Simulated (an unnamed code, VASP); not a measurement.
## Zn24Sb8HN24 (H transfer from N to N): VASP beside the unnamed code

Aim: how closely do two programs agree when they are given the same cell, functional and k mesh? The unnamed-code run is a path of several images between two structures; VASP solves one of them, and the two are compared there.

Calculated with the unnamed code; plane waves, with VASP 6.6.1 beside it; PBEsol.

## (1) Set-up

The cell holds 57 atoms: 24 Zn, 8 Sb, 24 N and 1 H. Cell: a = 9.402 Å, b = 9.402 Å, c = 11.075 Å, α = 114.5°, β = 114.5°, γ = 88.1°. It derives from Zn3SbN3 (Zn3SbN3 (Cm)). Nearest the centre at fractional (0.412, 0.412, 0.350): H57 at 1.39 Å, N45 at 1.48 Å, Sb25 at 1.49 Å, N40 at 1.55 Å, Zn3 at 2.49 Å, Zn2 at 2.55 Å, Zn8 at 2.65 Å, N56 at 2.76 Å. The cell carries charge +1.

## (2) the unnamed code: path of images, PBEsol

The unnamed code runs on its default PAW (the set named soft_2) files.

With cell and atoms fixed, the geometry can't cause a difference; cores, projectors, grids and the points listed under the comparison can.

input.yaml

```yaml
crystal:
  lattice:
    - [6.75971426, -6.53433939, 0.00612541]
    - [6.75971426, 6.53433939, 0.00612541]
    - [-6.39637934, 0.0, 9.04065438]
  atoms:
    - { symbol: Zn, position: [0.17555597, 0.18031599, 0.44345032] }
    - { symbol: Zn, position: [0.32762907, 0.11312535, 0.23873249] }
    - { symbol: Zn, position: [0.11772874, 0.34300466, 0.24150767] }
    - { symbol: Sb, position: [0.46211675, 0.47686735, 0.51242492] }
    - { symbol: "N", position: [0.02398985, 0.29478906, 0.35135279] }
    - { symbol: "N", position: [0.28936673, 0.02726235, 0.3545567] }
    - { symbol: "N", position: [0.14813795, 0.15354822, 0.09447961] }
    - { symbol: Zn, position: [0.17561687, 0.17949312, 0.94089544] }
    - { symbol: Zn, position: [0.33855951, 0.12279848, 0.74112701] }
    - { symbol: Zn, position: [0.11944261, 0.3452705, 0.74505253] }
    - { symbol: Sb, position: [0.46924526, 0.47192102, 1.00136539] }
    - { symbol: "N", position: [0.02519921, 0.29494215, 0.85241499] }
    - { symbol: "N", position: [0.29196988, 0.03003382, 0.85204361] }
    - { symbol: "N", position: [0.14920322, 0.15685107, 0.59800239] }
    - { symbol: Zn, position: [0.17689944, 0.681297, 0.44432218] }
    - { symbol: Zn, position: [0.33797717, 0.62460094, 0.24513293] }
    - { symbol: Zn, position: [0.11864733, 0.84238778, 0.24323978] }
    - { symbol: Sb, position: [0.4702916, 0.97276312, 0.5044483] }
    - { symbol: "N", position: [0.02930408, 0.79920827, 0.35724979] }
    - { symbol: "N", position: [0.29112876, 0.5282281, 0.3538833] }
    - { symbol: "N", position: [0.14906571, 0.65282769, 0.09792652] }
    - { symbol: Zn, position: [0.17557387, 0.67971384, 0.94458167] }
    - { symbol: Zn, position: [0.34159556, 0.6233732, 0.74570569] }
    - { symbol: Zn, position: [0.12075926, 0.84335677, 0.74416632] }
    - { symbol: Sb, position: [0.46825384, 0.97150465, 1.00174256] }
    - { symbol: "N", position: [0.02589443, 0.79296127, 0.85168969] }
    - { symbol: "N", position: [0.29131627, 0.53067633, 0.85414748] }
    - { symbol: "N", position: [0.1535998, 0.65399311, 0.59896817] }
    - { symbol: Zn, position: [0.67829047, 0.17849222, 0.43780348] }
    - { symbol: Zn, position: [0.84770881, 0.11027907, 0.23866553] }
    - { symbol: Zn, position: [0.68003428, 0.3505244, 0.20807174] }
    - { symbol: Sb, position: [0.97362305, 0.47254323, 0.50814733] }
    - { symbol: "N", position: [0.5130958, 0.2884276, 0.35813097] }
    - { symbol: "N", position: [0.79135961, 0.02714626, 0.34956341] }
    - { symbol: "N", position: [0.65965285, 0.14021591, 0.08540603] }
    - { symbol: Zn, position: [0.67343476, 0.17149551, 0.92540137] }
    - { symbol: Zn, position: [0.84073321, 0.12103276, 0.73585359] }
    - { symbol: Zn, position: [0.62003551, 0.34331255, 0.7402461] }
    - { symbol: Sb, position: [0.9669652, 0.47048253, 1.00307651] }
    - { symbol: "N", position: [0.52448503, 0.29430841, 0.84818158] }
    - { symbol: "N", position: [0.79149397, 0.02314695, 0.84229669] }
    - { symbol: "N", position: [0.64972028, 0.15526609, 0.59226873] }
    - { symbol: Zn, position: [0.67128432, 0.67724281, 0.4419264] }
    - { symbol: Zn, position: [0.84351544, 0.63270655, 0.24256725] }
    - { symbol: Zn, position: [0.61797397, 0.84262101, 0.2425516] }
    - { symbol: Sb, position: [0.96862497, 0.97486002, 0.50580447] }
    - { symbol: "N", position: [0.52487903, 0.79376058, 0.35180194] }
    - { symbol: "N", position: [0.80115362, 0.54175013, 0.36055854] }
    - { symbol: "N", position: [0.65055329, 0.65517773, 0.0957473] }
    - { symbol: Zn, position: [0.67805175, 0.68111722, 0.94209483] }
    - { symbol: Zn, position: [0.84049898, 0.62083236, 0.74228131] }
    - { symbol: Zn, position: [0.61763134, 0.8411803, 0.7395634] }
    - { symbol: Sb, position: [0.96550771, 0.97100113, 0.99904882] }
    - { symbol: "N", position: [0.52613594, 0.79482451, 0.85157389] }
    - { symbol: "N", position: [0.79147706, 0.5288545, 0.85222432] }
    - { symbol: "N", position: [0.64838316, 0.64837715, 0.59564441] }
    - { symbol: H, position: [0.50889096, 0.33350608, 0.28598902] }
total_charge: 1
basis:
  ecutwfc: 420
  xc_grid: 2
hamiltonian:
  xc: pbesol
kpoints:
  mp_grid: { grid: [1, 1, 1], shift: [0.25, 0.25, 0.25] }
scf:
  occupations: { method: fixed }
  max_iter: 120
output:
  forces: true
neb:
  images: 5
  f_tol: 0.04
  climbing: true
  initial_path: idpp
  max_iterations: 45
  order_check: true
  final_atoms:
    - { symbol: Zn, position: [0.17762062, 0.17824862, 0.44358205] }
    - { symbol: Zn, position: [0.34036156, 0.12041844, 0.24156945] }
    - { symbol: Zn, position: [0.11066329, 0.33033646, 0.23896017] }
    - { symbol: Sb, position: [0.47428048, 0.46479684, 0.51258365] }
    - { symbol: "N", position: [0.0246573, 0.29208987, 0.35471583] }
    - { symbol: "N", position: [0.29207311, 0.02668137, 0.35140358] }
    - { symbol: "N", position: [0.15082993, 0.15078465, 0.09459084] }
    - { symbol: Zn, position: [0.1767629, 0.17824151, 0.94099368] }
    - { symbol: Zn, position: [0.3426287, 0.12204762, 0.7450759] }
    - { symbol: Zn, position: [0.12012608, 0.34108698, 0.74128074] }
    - { symbol: Sb, position: [0.46929134, 0.47187954, 1.00142389] }
    - { symbol: "N", position: [0.02725399, 0.29455, 0.85212588] }
    - { symbol: "N", position: [0.29226611, 0.0279113, 0.8524896] }
    - { symbol: "N", position: [0.15414784, 0.15181476, 0.59808697] }
    - { symbol: Zn, position: [0.17583601, 0.68113093, 0.43820293] }
    - { symbol: Zn, position: [0.34779147, 0.68250788, 0.20776373] }
    - { symbol: Zn, position: [0.10759259, 0.85036595, 0.2387831] }
    - { symbol: Sb, position: [0.46982255, 0.97614929, 0.50804513] }
    - { symbol: "N", position: [0.02449344, 0.79404171, 0.34971804] }
    - { symbol: "N", position: [0.28570895, 0.51590087, 0.35842583] }
    - { symbol: "N", position: [0.13734796, 0.66233171, 0.08543133] }
    - { symbol: Zn, position: [0.16873372, 0.67605104, 0.92543619] }
    - { symbol: Zn, position: [0.3405035, 0.62277098, 0.7404494] }
    - { symbol: Zn, position: [0.11827495, 0.84352346, 0.73598298] }
    - { symbol: Sb, position: [0.46779724, 0.96963217, 1.00312593] }
    - { symbol: "N", position: [0.02042976, 0.79417262, 0.84239683] }
    - { symbol: "N", position: [0.29156767, 0.52708439, 0.84828184] }
    - { symbol: "N", position: [0.15252115, 0.65243742, 0.59252266] }
    - { symbol: Zn, position: [0.67868024, 0.17950368, 0.44434732] }
    - { symbol: Zn, position: [0.83978483, 0.12135654, 0.24333216] }
    - { symbol: Zn, position: [0.62193026, 0.34062639, 0.24517913] }
    - { symbol: Sb, position: [0.97002004, 0.47296234, 0.50453608] }
    - { symbol: "N", position: [0.52558059, 0.293835, 0.35400047] }
    - { symbol: "N", position: [0.7965445, 0.03191182, 0.35726504] }
    - { symbol: "N", position: [0.65017418, 0.15169825, 0.09799013] }
    - { symbol: Zn, position: [0.67696092, 0.17820067, 0.94460759] }
    - { symbol: Zn, position: [0.8405924, 0.12333582, 0.74427013] }
    - { symbol: Zn, position: [0.62046733, 0.34420542, 0.7454908] }
    - { symbol: Sb, position: [0.96868261, 0.47088338, 1.00173703] }
    - { symbol: "N", position: [0.52798525, 0.29397077, 0.85412868] }
    - { symbol: "N", position: [0.79025458, 0.02850599, 0.8518094] }
    - { symbol: "N", position: [0.65133797, 0.1561234, 0.59895646] }
    - { symbol: Zn, position: [0.67445708, 0.673884, 0.44185523] }
    - { symbol: Zn, position: [0.84004184, 0.62052473, 0.24253325] }
    - { symbol: Zn, position: [0.63008042, 0.8460896, 0.24252718] }
    - { symbol: Sb, position: [0.9721389, 0.97125111, 0.50589479] }
    - { symbol: "N", position: [0.53893196, 0.80371724, 0.36037839] }
    - { symbol: "N", position: [0.79108557, 0.52752017, 0.35181568] }
    - { symbol: "N", position: [0.65256484, 0.653148, 0.09571744] }
    - { symbol: Zn, position: [0.678376, 0.68066816, 0.94202465] }
    - { symbol: Zn, position: [0.83851035, 0.62031069, 0.73956201] }
    - { symbol: Zn, position: [0.61812634, 0.84314484, 0.74233193] }
    - { symbol: Sb, position: [0.96830768, 0.9681569, 0.99919405] }
    - { symbol: "N", position: [0.5260928, 0.79409142, 0.85221842] }
    - { symbol: "N", position: [0.79204002, 0.52870441, 0.85146296] }
    - { symbol: "N", position: [0.64567144, 0.65109477, 0.59564966] }
    - { symbol: H, position: [0.33120468, 0.51254558, 0.28679996] }
```

Started as:

```
> dft run input.yaml --threads 32 --pin off --max-ram 84787MiB --backend cuda --events-out ev --progress --plain --runs-dir out --max-vram 78GiB
```

Numbers of over 12 decimals in the logs are rounded to 6 here.

The program printed:

```text
Warning: neb: disabling space-group detection — the band's intermediate images generally break the endpoint symmetry, so the full k-mesh is solved, and no spatial operation symmetrises the density, except that a semilocal band can use its path's symmetry ahead of convergence
Engine: dft, aarch64-unknown-linux-gnu
Pseudopotentials: kind: paw
Pseudopotential: Zn, paw, valence charge 12, recommended cutoff 420 eV (normal), Zn.paw
Pseudopotential: Sb, paw, valence charge 15, recommended cutoff 420 eV (normal), Sb.paw
Pseudopotential: N, paw, valence charge 5, recommended cutoff 420 eV (normal), N.paw
Pseudopotential: H, paw, valence charge 1, recommended cutoff 420 eV (normal), H.paw
Functional definition: PBEsol
  exchange = pbesol_x
  correlation = pbesol_c
parallel-image band execution: 3 concurrent image workers
NEB image 0
[...]
Crystal: 57 atoms, lattice volume = 799.168 Å³
Basis set: ecut = 420 eV, 15649 PW (Γ), exchange–correlation on 128×128×150 points (8 copies of the dense FFT grid, shifted against one another)
Bands: 321, of which v1, the nominal top of the filled ones, is band 264 counted from 1 (263 counted from 0)
Symmetry: 1 space group operations
k-points: 1
Non-local potential: Zn, projectors of the file, l = 0: 2, l = 1: 2, l = 2: 3, l = 3: 1
Non-local potential: Sb, projectors of the file, l = 0: 2, l = 1: 2, l = 2: 2, l = 3: 2
Non-local potential: N, projectors of the file, l = 0: 2, l = 1: 2, l = 2: 1
Non-local potential: H, projectors of the file, l = 0: 2, l = 1: 1
PAW form: soft (Blöchl's): semilocal exchange-correlation on the pseudo side does not see the compensation charge
PAW frozen core: Zn, regenerated for the run's functional, and the local potential with it (the file was generated under x = pbe(κ = 0.804, μ = 0.219515), c = pbe(β = 0.066725))
PAW frozen core: Sb, regenerated for the run's functional, and the local potential with it (the file was generated under x = pbe(κ = 0.804, μ = 0.219515), c = pbe(β = 0.066725))
PAW frozen core: N, regenerated for the run's functional, and the local potential with it (the file was generated under x = pbe(κ = 0.804, μ = 0.219515), c = pbe(β = 0.066725))
PAW one-centre angular grid: Zn, 590 points (default); XC on 64 Gauss nodes
PAW one-centre angular grid: Sb, 590 points (default); XC on 64 Gauss nodes
PAW one-centre angular grid: N, 110 points (default); XC on 64 Gauss nodes
PAW one-centre angular grid: H, 110 points (default); XC on 64 Gauss nodes
Initial density: superposition of atomic densities (neutral atoms scaled as one to the charged cell's electrons: chi_scale 0, normalization atom), corrected by the library's trained network
Initial wavefunctions: pseudopotential atomic-orbital guess
[...]
Functional: x = pbesol(κ = 0.804, μ = 0.123457), c = pbesol(β = 0.046)
SCF iter   1: F=—  HF=-139111.875602 eV  |F-HF|=—  |Δ(HF+E_count)|=         —  Δρ=1.15e-2  dr2=1.07e0  ethr=1.77e-3  ⟨swp⟩=5.0  Hψ=1074  notcnv=0  defer=55
preconditioner: auto → Resta (q_TF=auto, 2.546 Å⁻¹)  ε∞=5.4  [insulator: Δε(μ)=1.870 eV  Ē_g=14.327 eV  n_scr=226 (ndim 8)  ℏωp=30.2 eV  f_vac=0.018  ε∞_Penn≈5.4]
SCF iter   2: F=—  HF=-139111.600580 eV  |F-HF|=—  |Δ(HF+E_count)|=   2.75e-1  Δρ=2.31e-3  dr2=5.10e-2  ethr=2.02e-4  ⟨swp⟩=3.0  Hψ=556  notcnv=0  defer=55
[...]
SCF iter  11: F=-139111.581153 eV  HF=-139111.581153 eV  |F-HF|=1.47e-8  |Δ(HF+E_count)|=   5.06e-8  Δρ=2.80e-6  dr2=7.60e-8  ethr=1.89e-11  ⟨swp⟩=4.0  Hψ=1077  notcnv=0
SCF 1 converged in 11 iterations: F = -139111.581153 eV  dr2 = 7.60e-8
  greatest PAW one-centre occupation: 0.997 electrons in one spin orbital (limit 2), on the Sb atom at site 3 (counted from 0), in its partial waves of l = 2
[...]
NSCF: frozen V_eff on 1 k-points
NEB image 6
[...]
SCF 2 converged in 11 iterations: F = -139111.581147 eV  dr2 = 7.60e-8
[...]
NSCF: frozen V_eff on 1 k-points
NEB end point (image 0): max|allowed force component| = 6.541e-3 eV/Å (the criterion of neb.relax_end_points is 1.000e-2)
NEB end point (image 6): max|allowed force component| = 5.887e-3 eV/Å (the criterion of neb.relax_end_points is 1.000e-2)
NEB image 1
[...]
SCF 3 converged in 11 iterations: F = -139110.637081 eV  dr2 = 5.96e-8
[...]
SCF 7 converged in 11 iterations: F = -139110.643032 eV  dr2 = 5.91e-8
[...]
SCF 11 converged in 10 iterations: F = -139110.549831 eV  dr2 = 4.40e-8
[...]
SCF 15 converged in 10 iterations: F = -139110.408608 eV  dr2 = 5.08e-8
[...]
SCF 19 converged in 9 iterations: F = -139111.096732 eV  dr2 = 8.88e-8
[...]
SCF 23 converged in 8 iterations: F = -139111.461195 eV  dr2 = 8.42e-8
[...]
SCF 27 converged in 8 iterations: F = -139111.464020 eV  dr2 = 8.22e-8
[...]
SCF 31 converged in 9 iterations: F = -139111.277180 eV  dr2 = 5.26e-8
[...]
SCF 35 converged in 7 iterations: F = -139110.641317 eV  dr2 = 6.92e-8
[...]
SCF 39 converged in 7 iterations: F = -139111.293715 eV  dr2 = 9.95e-8
[...]
SCF 43 converged in 7 iterations: F = -139111.481459 eV  dr2 = 3.86e-8
[...]
SCF 47 converged in 7 iterations: F = -139111.482876 eV  dr2 = 3.86e-8
[...]
SCF 51 converged in 12 iterations: F = -139110.484396 eV  dr2 = 6.13e-10
[...]
SCF 55 converged in 12 iterations: F = -139110.516907 eV  dr2 = 4.86e-10
[...]
SCF 59 converged in 12 iterations: F = -139110.527461 eV  dr2 = 2.61e-10
[...]
SCF 63 converged in 12 iterations: F = -139110.489545 eV  dr2 = 3.50e-10
[...]
SCF 67 converged in 12 iterations: F = -139110.477892 eV  dr2 = 3.62e-10
[...]
SCF 71 converged in 9 iterations: F = -139110.892253 eV  dr2 = 9.06e-8
[...]
SCF 75 converged in 9 iterations: F = -139111.438908 eV  dr2 = 5.64e-8
[...]
SCF 79 converged in 9 iterations: F = -139110.703231 eV  dr2 = 1.63e-8
[...]
SCF converged after 6 iterations
[...]
- [6.75971426, 6.53433939, 0.00612541]
    - [-6.39637934, 0.0, 9.04065438]
  atoms:
    - { symbol: Zn, position: [0.174686, 0.177376, 0.438569] }
    - { symbol: Zn, position: [0.334648, 0.114486, 0.235442] }
    - { symbol: Zn, position: [0.111765, 0.337369, 0.235395] }
    - { symbol: Sb, position: [0.478501, 0.481183, 0.526349] }
    - { symbol: N, position: [0.025191, 0.293420, 0.349453] }
    - { symbol: N, position: [0.290740, 0.027873, 0.349481] }
    - { symbol: N, position: [0.150237, 0.152920, 0.091421] }
    - { symbol: Zn, position: [0.174740, 0.177410, 0.935674] }
    - { symbol: Zn, position: [0.341258, 0.123084, 0.740375] }
    - { symbol: Zn, position: [0.120415, 0.343941, 0.740381] }
    - { symbol: Sb, position: [0.469558, 0.472235, 1.003468] }
    - { symbol: N, position: [0.025340, 0.294627, 0.848405] }
    - { symbol: N, position: [0.291937, 0.027998, 0.848388] }
    - { symbol: N, position: [0.150910, 0.153591, 0.594149] }
    - { symbol: Zn, position: [0.177135, 0.669371, 0.431107] }
    - { symbol: Zn, position: [0.343864, 0.629116, 0.242157] }
    - { symbol: Zn, position: [0.118492, 0.842847, 0.239543] }
    - { symbol: Sb, position: [0.469193, 0.975874, 0.503617] }
    - { symbol: N, position: [0.028231, 0.792129, 0.349846] }
    - { symbol: N, position: [0.305420, 0.507663, 0.342401] }
    - { symbol: N, position: [0.152621, 0.653350, 0.096079] }
    - { symbol: Zn, position: [0.178312, 0.680812, 0.942058] }
    - { symbol: Zn, position: [0.342741, 0.624849, 0.746255] }
    - { symbol: Zn, position: [0.123013, 0.839930, 0.736274] }
    - { symbol: Sb, position: [0.467648, 0.974287, 1.002902] }
    - { symbol: N, position: [0.029453, 0.794206, 0.847823] }
    - { symbol: N, position: [0.292910, 0.529411, 0.852371] }
    - { symbol: N, position: [0.158251, 0.649412, 0.590840] }
    - { symbol: Zn, position: [0.666666, 0.179867, 0.431073] }
    - { symbol: Zn, position: [0.840170, 0.121150, 0.239524] }
    - { symbol: Zn, position: [0.626459, 0.346552, 0.242141] }
    - { symbol: Sb, position: [0.973199, 0.471843, 0.503614] }
    - { symbol: N, position: [0.504981, 0.308097, 0.342432] }
    - { symbol: N, position: [0.789434, 0.030917, 0.349837] }
    - { symbol: N, position: [0.650650, 0.155289, 0.096072] }
    - { symbol: Zn, position: [0.678120, 0.180981, 0.942053] }
    - { symbol: Zn, position: [0.837270, 0.125691, 0.736268] }
    - { symbol: Zn, position: [0.622196, 0.345382, 0.746249] }
    - { symbol: Sb, position: [0.971627, 0.470338, 1.002914] }
    - { symbol: N, position: [0.526726, 0.295583, 0.852361] }
    - { symbol: N, position: [0.791535, 0.032148, 0.847825] }
    - { symbol: N, position: [0.646757, 0.160920, 0.590816] }
    - { symbol: Zn, position: [0.679378, 0.682063, 0.448011] }
    - { symbol: Zn, position: [0.840447, 0.622866, 0.243403] }
    - { symbol: Zn, position: [0.620182, 0.843127, 0.243394] }
    - { symbol: Sb, position: [0.969278, 0.971985, 0.501229] }
    - { symbol: N, position: [0.530407, 0.797410, 0.356929] }
    - { symbol: N, position: [0.794745, 0.533099, 0.356954] }
    - { symbol: N, position: [0.651720, 0.654390, 0.098033] }
    - { symbol: Zn, position: [0.680459, 0.683132, 0.946445] }
    - { symbol: Zn, position: [0.846425, 0.623719, 0.747116] }
    - { symbol: Zn, position: [0.621056, 0.849112, 0.747117] }
    - { symbol: Sb, position: [0.968446, 0.971136, 0.996740] }
    - { symbol: N, position: [0.528330, 0.796516, 0.854954] }
    - { symbol: N, position: [0.793837, 0.530991, 0.854958] }
    - { symbol: N, position: [0.654489, 0.657154, 0.603628] }
    - { symbol: H, position: [0.391439, 0.394049, 0.296770] }
```

Run time: 35 s. Hardware: 1 × NVIDIA GB200 (shared by up to 2 runs) with 32 threads of Arm Neoverse V2, shared host; peak memory 1.9 GiB.

Reading the cycles: dr2 is the Hartree energy of the density residual (eV), the measure of convergence; HF is the Harris–Foulkes estimate of the energy, which meets the free energy F at convergence.

(Continued in part 2 of 3.)

[Lines on the potential files, build, host, timing and source positions are cut from VASP's logs without a mark.]

[Logs are printed without paths, hosts, clocks, repeated set-up lines and the standing remarks that a program may print on its own settings, such as how far it seeks lower states.]

[Hosts, paths, dates, database ids (printed as entryN), source tags and the programs' standing remarks are cut or masked in the printed files.]

[VASP runs that did not converge can be left out without a line of their own.]
